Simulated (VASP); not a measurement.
A run of VASP 6.6.1 is set up as follows.

Contents of POSCAR:

```
PIr2
1.0
    0.0000000000      2.7675000000      2.7675000000
    2.7675000000      0.0000000000      2.7675000000
    2.7675000000      2.7675000000      0.0000000000
Ir P
2 1
Direct
    0.2500000000      0.2500000000      0.2500000000
    0.7500000000      0.7500000000      0.7500000000
    0.0000000000      0.0000000000      0.0000000000
```

File INCAR.step1:

```
ALGO = Normal
EDIFF = 1E-4
ENCUT = 520
GGA = PE
ISMEAR = -1
LASPH = T
LCHARG = F
LREAL = F
LWAVE = T
NBANDS = 18
NELM = 80
PREC = Accurate
SIGMA = 0.03
```

INCAR.step2

```
ALGO = Normal
EDIFF = 1E-7
ENCUT = 520
ISIF = 2
ISMEAR = -1
ISTART = 1
LASPH = T
LCHARG = T
LELF = T
LMIXTAU = T
LREAL = F
LVHAR = T
LWAVE = F
METAGGA = R2SCAN
NBANDS = 18
NELM = 80
PREC = Accurate
SIGMA = 0.03
```

KPOINTS

```
k-points
0
Gamma
  7 7 7
```

Potentials or basis: VASP PAW PBE potentials, release 64 (Ir, P).

Run with:

```bash
$ cat potpaw_PBE.64/Ir/POTCAR potpaw_PBE.64/P/POTCAR > POTCAR
$ cp INCAR.step1 INCAR
$ mpirun -np 1 vasp_std > vasp.out
$ cp INCAR.step2 INCAR
$ mpirun -np 1 vasp_std > vasp.out
```

Question: Estimate the band gap on the k mesh.

Answer: Zero (an odd number of electrons rules out a gap without spin polarisation).

Question: What does it give for the pressure?

Answer: 3.6 GPa.

Caveat: the cell stands under pressure; the PAW data sets were made with another functional, which shifts forces and pressure a little; spin-orbit coupling is left out, which moves the levels of the heavy elements.

The r2SCAN single point behind this (3 atoms in its input) took 71 s of wall time on one MPI rank of Intel Xeon Platinum 8488C (Sapphire Rapids). The host was shared with other jobs, which can slow a run.
